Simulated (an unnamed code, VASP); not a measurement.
**Al2O3 (partly crystallised Al2O3): VASP beside the unnamed code**

Wanted: the spread between two codes on one cell, functional and k mesh. Of the first pair: The structure shown is the start of the unnamed-code relaxation below; VASP solves that cell, so the two are compared at the walk's first step.

Program: the unnamed code. Level of theory: plane waves, with VASP 6.6.1 beside it; PBE. Results are calculated unless marked as measured.

## Step 1: The starting structure

The cell holds 155 atoms: 62 Al and 93 O. Its edges and angles: a = 11.310 Å, b = 11.115 Å, c = 12.022 Å, α = 87.5°, β = 90.1°, γ = 93.6°. As first built, before any earlier steps moved the atoms or strained the cell (in the runner's words): 155 atoms (62 Al, 93 O) placed at random at 3.6 g/cm^3, melted at 5000 K for 10 ps at fixed volume with the Morse and Coulomb pair potential with partial charges (Pedone, Malavasi, Menziani, Cormack and Segre, J. Phys. Chem. B 110, 11780 (2006)). Quenched from 5000 K to 300 K at 20 K/ps and fixed volume, held 5 ps, then minimised at fixed cell.

## Step 2: unnamed code: relaxation, PBE

The unnamed code runs on its PAW soft_1 files.

The two programs are compared at the cell with which this relaxation starts, whose forces are those of its first step.

File input.yaml:

```yaml
crystal:
  lattice:
    - [11.30469, -0.35141, -0.00864]
    - [-0.35141, 11.10623, 0.24875]
    - [-0.00864, 0.24875, 12.01966]
  atoms:
    - { symbol: Al, position: [0.27093, 0.78579, 0.2634] }
    - { symbol: Al, position: [0.60728, 0.65892, 0.36196] }
    - { symbol: Al, position: [0.83733, 0.15184, 0.60355] }
    - { symbol: Al, position: [0.99559, 0.81556, 0.48934] }
    - { symbol: Al, position: [0.53852, 0.49511, 0.58429] }
    - { symbol: Al, position: [0.41812, 0.46189, 0.13776] }
    - { symbol: Al, position: [0.76241, 0.26805, 0.911] }
    - { symbol: Al, position: [0.12076, 0.04509, 0.12958] }
    - { symbol: Al, position: [0.47092, 0.1121, 0.86493] }
    - { symbol: Al, position: [0.95526, 0.39254, 0.77031] }
    - { symbol: Al, position: [0.97447, 0.67168, 0.78103] }
    - { symbol: Al, position: [0.81998, 0.65191, 0.60983] }
    - { symbol: Al, position: [0.59916, 0.59814, 0.00695] }
    - { symbol: Al, position: [0.3631, 0.54264, 0.44959] }
    - { symbol: Al, position: [0.67136, 0.52123, 0.77035] }
    - { symbol: Al, position: [0.15761, 0.97961, 0.37723] }
    - { symbol: Al, position: [0.88864, 0.04906, 0.3292] }
    - { symbol: Al, position: [0.81601, 0.40988, 0.59851] }
    - { symbol: Al, position: [0.49402, 0.75765, 0.14536] }
    - { symbol: Al, position: [0.47731, 0.3672, 0.88334] }
    - { symbol: Al, position: [0.65379, 0.00703, 0.74291] }
    - { symbol: Al, position: [0.93293, 0.04304, 0.85393] }
    - { symbol: Al, position: [0.18652, 0.18567, 0.81168] }
    - { symbol: Al, position: [0.55267, 0.75775, 0.61915] }
    - { symbol: Al, position: [0.5637, 0.24557, 0.11253] }
    - { symbol: Al, position: [0.84307, 0.89235, 0.64979] }
    - { symbol: Al, position: [0.09937, 0.0449, 0.62679] }
    - { symbol: Al, position: [0.18976, 0.45812, 0.86179] }
    - { symbol: Al, position: [0.77216, 0.26183, 0.36302] }
    - { symbol: Al, position: [0.30149, 0.68301, 0.99898] }
[... 119 atom lines left out ...]
    - { symbol: O, position: [0.5254, 0.12204, 0.20842] }
    - { symbol: O, position: [0.3029, 0.55613, 0.10343] }
    - { symbol: O, position: [0.13363, 0.40261, 0.23221] }
    - { symbol: O, position: [0.31111, 0.06445, 0.10577] }
    - { symbol: O, position: [0.99838, 0.16464, 0.58139] }
    - { symbol: O, position: [0.6708, 0.62997, 0.87429] }
kpoints:
  mp_grid: { grid: [1, 1, 1] }
hamiltonian:
  xc: pbe
  pseudopotentials: { kind: paw, paw: { folder: soft_1 } }
scf:
  occupations: { method: fixed }
output:
  forces: true
  eigenvalues: true
  stress: true
relax:
  f_tol: 0.05
  max_steps: 70
```

On the command line:

```console
dft run input.yaml --threads 4 --pin off --max-ram 8192MiB --backend cpu --events-out ev --progress --plain --runs-dir out
```

Numbers of over 12 decimals in the logs are rounded to 6 here.

The program printed:

```text
Warning: output.stress: scf.convergence.dr2_threshold = 1e-7 eV (the SCF's general default) is looser than the 1.08e-8 eV advised for a printed stress (1e-10 eV for each atom of the cell: 155, of which 108 are counted). What an SCF threshold leaves in a stress goes as its square root, and in the free energy as the threshold itself, and one threshold admits the most on a small cell: [figures from the program's tests c [...]
Engine: dft, x86_64-unknown-linux-gnu
Pseudopotentials: kind: paw
Pseudopotential: Al, paw, valence charge 3, recommended cutoff 420 eV (normal), soft_1/Al.paw
Pseudopotential: O, paw, valence charge 6, recommended cutoff 420 eV (normal), soft_1/O.paw
Functional definition: PBE
  parameter kappa = 0.804
  parameter beta = 0.066725
  exchange = pbe_x(kappa = kappa, mu = beta*pi^2/3)
  correlation = pbe_c(beta = beta)
Crystal: 155 atoms, lattice volume = 1506.915 Å³
Basis set: ecut = 420 eV, 29435 PW (Γ), exchange–correlation on 160×150×162 points (8 copies of the dense FFT grid, shifted against one another)
Bands: 527, of which v1, the nominal top of the filled ones, is band 372 counted from 1 (371 counted from 0)
Symmetry: 1 space group operations
Space group: P1 (ITA 1), of the structure as read, at distance tolerance 1.1e-4 Å
k-points: 1
Non-local potential: Al, projectors of the file, l = 0: 2, l = 1: 2, l = 2: 1
Non-local potential: O, projectors of the file, l = 0: 2, l = 1: 2, l = 2: 1
PAW form: soft (Blöchl's): semilocal exchange-correlation on the pseudo side does not see the compensation charge
PAW one-centre angular grid: Al, 110 points (default); XC on 64 Gauss nodes
PAW one-centre angular grid: O, 110 points (default); XC on 64 Gauss nodes
Initial density: superposition of atomic densities (chi_scale 0.1, normalization cell, long waves kept (reshape's long-wave potential 0.08 eV rms))
Initial wavefunctions: pseudopotential atomic-orbital guess
Functional: x = pbe(κ = 0.804, μ = 0.219515), c = pbe(β = 0.066725)
SCF iter   1: F=—  HF=-86375.875336 eV  |F-HF|=—  |Δ(HF+E_count)|=         —  Δρ=1.24e-1  dr2=2.33e2  ethr=3.10e-3  ⟨swp⟩=5.0  Hψ=1770  notcnv=0  defer=153
preconditioner: auto → Resta (q_TF=auto, 2.426 Å⁻¹)  ε∞=3.3  [insulator: Δε(μ)=5.416 eV  Ē_g=17.197 eV  n_scr=368 (ndim 8)  ℏωp=26.1 eV  f_vac=0.000  ε∞_Penn≈3.3]
SCF iter   2: F=—  HF=-86316.142917 eV  |F-HF|=—  |Δ(HF+E_count)|=    5.97e1  Δρ=4.38e-2  dr2=1.46e1  ethr=3.10e-3  ⟨swp⟩=3.0  Hψ=987  notcnv=0  defer=153
SCF iter   3: F=—  HF=-86314.240282 eV  |F-HF|=—  |Δ(HF+E_count)|=    1.90e0  Δρ=2.19e-2  dr2=4.72e0  ethr=1.97e-3  ⟨swp⟩=2.0  Hψ=609  notcnv=0  defer=153
SCF iter   4: F=—  HF=-86314.087854 eV  |F-HF|=—  |Δ(HF+E_count)|=   1.52e-1  Δρ=3.69e-3  dr2=1.43e-1  ethr=6.34e-4  ⟨swp⟩=4.0  Hψ=754  notcnv=0  defer=153
SCF iter   5: F=—  HF=-86314.080325 eV  |F-HF|=—  |Δ(HF+E_count)|=   7.53e-3  Δρ=1.30e-3  dr2=1.58e-2  ethr=1.93e-5  ⟨swp⟩=3.0  Hψ=745  notcnv=0  defer=153
SCF iter   6: F=—  HF=-86314.094322 eV  |F-HF|=—  |Δ(HF+E_count)|=   1.40e-2  Δρ=3.71e-4  dr2=1.80e-3  ethr=2.12e-6  ⟨swp⟩=2.0  Hψ=893  notcnv=0  defer=153
SCF iter   7: F=—  HF=-86314.095588 eV  |F-HF|=—  |Δ(HF+E_count)|=   1.27e-3  Δρ=1.93e-4  dr2=4.76e-4  ethr=2.42e-7  ⟨swp⟩=2.0  Hψ=897  notcnv=0  defer=153
SCF iter   8: F=-86314.095659 eV  HF=-86314.095640 eV  |F-HF|=1.84e-5  |Δ(HF+E_count)|=   5.25e-5  Δρ=3.78e-5  dr2=2.70e-5  ethr=8.40e-9  ⟨swp⟩=21.0  Hψ=3977  notcnv=0
SCF 1 converged in 8 iterations: F = -86314.095659 eV  dr2 = 2.70e-5
  greatest PAW one-centre occupation: 0.864 electrons in one spin orbital (limit 2), on the O atom at site 78 (counted from 0), in its partial waves of l = 0
relax step   1: F+E_penalty+E_count = -86314.09565884 eV  Δ(F+E_penalty+E_count) = +0.000e0 eV  max|allowed force component| = 2.598e-1 eV/Å  Δτ_max = 0.0000 Å  (8 SCF iters, dr2 threshold 6.25e-5 eV, accepted)
Initial density: handed on by an earlier stage of this run
Initial wavefunctions: those handed on with the density
[...]
- { symbol: Al, position: [0.711525, 0.903884, 0.460462] }
    - { symbol: Al, position: [0.650273, 0.00842128, 0.232560] }
    - { symbol: Al, position: [0.304498, 0.959761, 0.992435] }
    - { symbol: Al, position: [0.026204, 0.294061, 0.986809] }
    - { symbol: Al, position: [0.633718, 0.261483, 0.724731] }
    - { symbol: Al, position: [0.368553, 0.086115, 0.246213] }
    - { symbol: Al, position: [0.777680, 0.761235, 0.893020] }
    - { symbol: Al, position: [0.214512, 0.819763, 0.771029] }
    - { symbol: Al, position: [0.480902, 0.840244, 0.861511] }
    - { symbol: Al, position: [0.302490, 0.216573, 0.019317] }
    - { symbol: Al, position: [0.350782, 0.347663, 0.693359] }
    - { symbol: Al, position: [0.137113, 0.536114, 0.110730] }
    - { symbol: Al, position: [0.360827, 0.605079, 0.733281] }
    - { symbol: Al, position: [0.047847, 0.798820, 0.984385] }
    - { symbol: O, position: [0.887025, 0.394086, 0.919292] }
    - { symbol: O, position: [0.153902, 0.832458, 0.467539] }
    - { symbol: O, position: [0.839664, 0.759206, 0.745197] }
    - { symbol: O, position: [0.552340, 0.373921, 0.210183] }
    - { symbol: O, position: [0.665841, 0.891822, 0.634574] }
    - { symbol: O, position: [0.800910, 0.046883, 0.488290] }
    - { symbol: O, position: [0.911306, 0.907116, 0.934540] }
    - { symbol: O, position: [0.647746, 0.623007, 0.643919] }
    - { symbol: O, position: [0.304872, 0.100446, 0.889957] }
    - { symbol: O, position: [0.472629, 0.478309, 0.750439] }
    - { symbol: O, position: [0.828909, 0.517172, 0.720843] }
    - { symbol: O, position: [0.994831, 0.665648, 0.616914] }
    - { symbol: O, position: [0.467952, 0.740628, 0.748484] }
    - { symbol: O, position: [0.825442, 0.289613, 0.504607] }
    - { symbol: O, position: [0.482094, 0.992687, 0.749434] }
    - { symbol: O, position: [0.908360, 0.658978, 0.925827] }
    - { symbol: O, position: [0.513349, 0.754688, 0.295090] }
    - { symbol: O, position: [0.474774, 0.228310, 0.985135] }
    - { symbol: O, position: [0.236870, 0.703789, 0.669781] }
    - { symbol: O, position: [0.953901, 0.033841, 0.150178] }
    - { symbol: O, position: [0.648552, 0.393504, 0.629713] }
    - { symbol: O, position: [0.544666, 0.593976, 0.156982] }
    - { symbol: O, position: [0.538340, 0.514970, 0.426246] }
    - { symbol: O, position: [0.335344, 0.712155, 0.397779] }
[...]
- { symbol: O, position: [0.655438, 0.139441, 0.625148] }
    - { symbol: O, position: [0.145068, 0.933937, 0.019809] }
    - { symbol: O, position: [0.527651, 0.118197, 0.207050] }
    - { symbol: O, position: [0.302266, 0.553908, 0.101815] }
    - { symbol: O, position: [0.133345, 0.405369, 0.235032] }
    - { symbol: O, position: [0.313318, 0.066466, 0.104190] }
    - { symbol: O, position: [0.996185, 0.163407, 0.581683] }
    - { symbol: O, position: [0.671583, 0.628053, 0.874175] }
```

The job ended after 80 s (4 threads of Intel Xeon Platinum 8488C (Sapphire Rapids), shared host; peak memory 2.3 GiB).

## Step 3: VASP: single point, PBE, start cell, pair 1

The same cell, functional and mesh now go to VASP, with its own data sets.

Lines of VASP's logs that name or quote its potential files are left out.

File INCAR:

```
SYSTEM = Al2O3
PREC = Accurate
ENCUT = 520
EDIFF = 1E-06
NELM = 120
ISMEAR = 0
SIGMA = 0.01
LREAL = Auto
ALGO = Normal
GGA = PE
NBANDS = 480
LORBIT = 11
LWAVE = .FALSE.
LCHARG = .FALSE.
ISIF = 2
LASPH = .TRUE.
GGA_COMPAT = .FALSE.
EFERMI = MIDGAP
```

File POSCAR:

```
Al2O3
1.0
   11.3046900000     -0.3514100000     -0.0086400000
   -0.3514100000     11.1062300000      0.2487500000
   -0.0086400000      0.2487500000     12.0196600000
Al O
62 93
Direct
    0.2709327700      0.7857921009      0.2633997196
    0.6072771523      0.6589243736      0.3619602748
    0.8373315985      0.1518439367      0.6035497981
    0.9955890072      0.8155635158      0.4893424992
    0.5385229231      0.4951094692      0.5842922643
    0.4181187829      0.4618906282      0.1377590758
    0.7624062127      0.2680482863      0.9109999932
    0.1207609761      0.0450920963      0.1295815951
    0.4709166595      0.1121022253      0.8649315614
    0.9552583054      0.3925429058      0.7703136681
    0.9744702380      0.6716821900      0.7810319492
    0.8199832451      0.6519093932      0.6098277483
    0.5991631591      0.5981439345      0.0069459923
    0.3631035338      0.5426379548      0.4495930853
    0.6713603993      0.5212298147      0.7703499631
    0.1576074376      0.9796077249      0.3772306627
    0.8886386961      0.0490614717      0.3292001435
    0.8160069442      0.4098756727      0.5985105840
    0.4940163753      0.7576507491      0.1453620716
    0.4773124799      0.3671993822      0.8833430508
    0.6537895585      0.0070275731      0.7429079219
    0.9329316500      0.0430412755      0.8539304782
    0.1865208751      0.1856741438      0.8116806213
    0.5526669823      0.7577457757      0.6191511059
    0.5637013778      0.2455737207      0.1125309632
    0.8430655178      0.8923484630      0.6497864670
    0.0993742381      0.0449033898      0.6267888505
    0.1897561658      0.4581224057      0.8617865684
    0.7721614804      0.2618300522      0.3630170279
    0.3014896673      0.6830085523      0.9989805447
[... 119 atom lines left out ...]
    0.5254001889      0.1220383043      0.2084237349
    0.3029029107      0.5561306750      0.1034288471
    0.1336337457      0.4026116503      0.2322116389
    0.3111065261      0.0644516554      0.1057730095
    0.9983802336      0.1646392002      0.5813868283
    0.6708039077      0.6299659816      0.8742919274
```

File KPOINTS:

```
Automatic mesh
0
Gamma
1 1 1
0 0 0
```

Potentials, in the order of the species: Al and O (PBE family, release 64).

On the command line:

```console
export OMP_NUM_THREADS=3
mpirun -np 1 vasp_gam
```

The program printed:

```text
[banner, memory and clock lines left out]
running    1 mpi-ranks, on    1 nodes
[...]
Offloading initialized ...    1 GPUs detected
[...]
LDA part: xc-table for (Slater+PW92), standard interpolation
 POSCAR, INCAR and KPOINTS ok, starting setup
[...]
entering main loop
       N       E                     dE             d eps       ncg     rms          rms(c)
DAV:   1     0.629544080768E+04    0.62954E+04   -0.44230E+05   968   0.155E+03
DAV:   2    -0.751917044781E+03   -0.70474E+04   -0.68124E+04  1184   0.367E+02
DAV:   3    -0.127258133800E+04   -0.52066E+03   -0.51710E+03  1152   0.104E+02
DAV:   4    -0.128125968337E+04   -0.86783E+01   -0.86456E+01  1136   0.149E+01
[...]
DAV:  17    -0.114395115263E+04    0.15469E-05   -0.13851E-05  1176   0.101E-02    0.106E-02
DAV:  18    -0.114395115193E+04    0.69936E-06   -0.12631E-05  1096   0.646E-03    0.418E-03
DAV:  19    -0.114395115146E+04    0.46601E-06   -0.17371E-06   632   0.269E-03
   1 F= -.11439512E+04 E0= -.11439512E+04  d E =0.000000E+00
```

Hardware: 1 × NVIDIA H100 80GB HBM3 (shared with other runs) with 1 MPI rank × 3 threads of AMD EPYC 7R13 (Zen 3), shared host.

Parts of OUTCAR (step 3):

```text
  FREE ENERGIE OF THE ION-ELECTRON SYSTEM (eV)
  ---------------------------------------------------
  free  energy   TOTEN  =     -1143.9511514639 eV

  energy  without entropy=    -1143.9511514639  energy(sigma->0) =    -1143.95115146
```

The run ends at a pressure of -5.91 GPa, with forces up to 0.33 eV/Å.

## Step 4: Comparison

Known differences besides the potentials themselves: fixed occupations in the unnamed code, narrow Gaussian smearing in VASP; the cutoff is 420 eV in the unnamed code and 520 eV in VASP (PREC = Accurate, projectors in real space). Total energies have different zeros and are not compared.

Forces on 10 of the 155 atoms, those with the largest forces and the largest differences (eV/Å; atoms numbered as in POSCAR):

| atom | unnamed code x, y, z | VASP x, y, z |
| --- | --- | --- |
| Al17 | 0.003, -0.118, 0.066 | 0.028, -0.118, 0.068 |
| Al49 | 0.035, 0.079, -0.064 | 0.042, 0.051, -0.055 |
| Al50 | 0.030, -0.029, -0.036 | 0.004, -0.025, -0.045 |
| O106 | 0.113, -0.136, 0.135 | 0.118, -0.138, 0.125 |
| O107 | -0.090, 0.067, -0.216 | -0.085, 0.065, -0.211 |
| O110 | 0.051, -0.203, 0.147 | 0.047, -0.193, 0.146 |
| O117 | -0.160, -0.196, 0.102 | -0.162, -0.205, 0.109 |
| O124 | 0.053, -0.154, -0.164 | 0.056, -0.156, -0.160 |
| O130 | -0.117, 0.260, 0.168 | -0.111, 0.258, 0.163 |
| O131 | 0.071, 0.244, -0.221 | 0.063, 0.235, -0.218 |

The forces differ by 6.7 meV/Å r.m.s., which is 8.7 % of the r.m.s. force of 0.077 eV/Å (both taken over all components).

## Step 5: unnamed code: relaxation, PBE

This run makes the geometry at which the two programs are then compared.

The structure compared here is the end of the unnamed-code relaxation.

This is the run of step 2 again, met here at its other cell.

## Step 6: VASP: single point, PBE, relaxed atoms in a fixed cell, pair 2

The same cell, functional and mesh now go to VASP, with its own data sets.

INCAR, as its differences from that of step 3:

```diff
@@ -2,3 +2,3 @@
 PREC = Accurate
-ENCUT = 520
+ENCUT = 600
 EDIFF = 1E-06
```

File POSCAR:

```
Al2O3
1.0
   11.3046900000     -0.3514100000     -0.0086400000
   -0.3514100000     11.1062300000      0.2487500000
   -0.0086400000      0.2487500000     12.0196600000
Al O
62 93
Direct
    0.2718300000      0.7867000000      0.2648400000
    0.6049100000      0.6569200000      0.3661700000
    0.8357300000      0.1532700000      0.6045200000
    0.9932500000      0.8191600000      0.4882000000
    0.5365300000      0.4933900000      0.5854400000
    0.4179400000      0.4605600000      0.1337700000
    0.7624900000      0.2677700000      0.9123300000
    0.1215300000      0.0477900000      0.1262300000
    0.4727200000      0.1128100000      0.8649900000
    0.9547500000      0.3920800000      0.7701300000
    0.9773900000      0.6718300000      0.7812800000
    0.8214400000      0.6515200000      0.6118400000
    0.5980000000      0.5967100000      0.0054600000
    0.3593000000      0.5392200000      0.4530900000
    0.6724400000      0.5198400000      0.7699700000
    0.1538400000      0.9822300000      0.3759500000
    0.8801900000      0.0503600000      0.3431400000
    0.8151100000      0.4096300000      0.5981800000
    0.4942800000      0.7548300000      0.1481700000
    0.4775300000      0.3670800000      0.8823500000
    0.6532300000      0.0068200000      0.7428300000
    0.9334000000      0.0455300000      0.8516800000
    0.1865700000      0.1869000000      0.8115800000
    0.5535200000      0.7547600000      0.6211300000
    0.5658100000      0.2423300000      0.1125100000
    0.8432900000      0.8920000000      0.6509200000
    0.0979200000      0.0442000000      0.6271000000
    0.1903100000      0.4590300000      0.8608900000
    0.7705900000      0.2645600000      0.3620900000
    0.3018200000      0.6826200000      0.0001100000
[... 119 atom lines left out ...]
    0.5276500000      0.1182000000      0.2070500000
    0.3022700000      0.5539100000      0.1018100000
    0.1333400000      0.4053700000      0.2350300000
    0.3133200000      0.0664700000      0.1041900000
    0.9961900000      0.1634100000      0.5816800000
    0.6715800000      0.6280500000      0.8741800000
```

KPOINTS is that of step 3.

The program printed:

```text
[... set-up lines as in an earlier step ...]
 entering main loop
       N       E                     dE             d eps       ncg     rms          rms(c)
DAV:   1     0.677368840722E+04    0.67737E+04   -0.47969E+05   968   0.174E+03
DAV:   2    -0.721209680684E+03   -0.74949E+04   -0.72474E+04  1200   0.386E+02
DAV:   3    -0.127403479100E+04   -0.55283E+03   -0.54897E+03  1144   0.108E+02
DAV:   4    -0.128361457405E+04   -0.95798E+01   -0.95437E+01  1136   0.157E+01
[...]
DAV:  17    -0.114443936191E+04    0.16723E-05   -0.15667E-05  1176   0.110E-02    0.942E-03
DAV:  18    -0.114443936161E+04    0.30387E-06   -0.11813E-05  1064   0.599E-03    0.388E-03
DAV:  19    -0.114443936102E+04    0.59298E-06   -0.13401E-06   624   0.256E-03
   1 F= -.11444394E+04 E0= -.11444394E+04  d E =0.000000E+00
```

Hardware: 1 × NVIDIA H100 80GB HBM3 (shared with other runs) with 1 MPI rank × 3 threads of AMD EPYC 7R13 (Zen 3), shared host.

From OUTCAR (step 6):

```text
  FREE ENERGIE OF THE ION-ELECTRON SYSTEM (eV)
  ---------------------------------------------------
  free  energy   TOTEN  =     -1144.4393610176 eV

  energy  without entropy=    -1144.4393610176  energy(sigma->0) =    -1144.43936102
```

The run ends at a pressure of -4.38 GPa, with forces up to 0.046 eV/Å.

## Step 7: Differences

What differs besides the data sets and the points named for the pairs above, as far as they apply: the cutoff is 420 eV in the unnamed code and 600 eV in VASP (PREC = Accurate, projectors in real space). Total energies have different zeros and are not compared.

Compared:

| quantity | unnamed code | VASP | difference |
| --- | --- | --- | --- |
| pressure (GPa) | -4.04 | -4.38 | +0.34 |
| gap on the k mesh (eV) | 3.809 | 3.792 | +0.018 |

The largest component of a force difference here is 26 meV/Å. A gap on the mesh is an upper bound, since the band edges may lie between its points.

## Step 8: Outcome

```json
{"r.m.s. force difference (single point, PBE, start cell, pair 1)": "6.7 meV/Å", "difference in gap on the k mesh (single point, PBE, relaxed atoms in a fixed cell, pair 2)": "0.018 eV", "r.m.s. force difference (single point, PBE, relaxed atoms in a fixed cell, pair 2)": "6.6 meV/Å"}
```

What this shows: The r.m.s. force difference is 6.7 meV/Å (single point, PBE, start cell, pair 1), within the 12 meV/Å picked in this series as the mark of a large difference. Such differences can come from data sets, numerical settings and the points named under the comparisons, not from the functional's error against experiment.

[Lines on the potential files, build, host, timing and source positions are cut from VASP's logs without a mark.]

[Logs are printed without paths, hosts, clocks, repeated set-up lines and the standing remarks that a program may print on its own settings, such as how far it seeks lower states.]

[Hosts, paths, dates, database ids (printed as entryN), source tags and the programs' standing remarks are cut or masked in the printed files.]

[VASP runs that did not converge can be left out without a line of their own.]
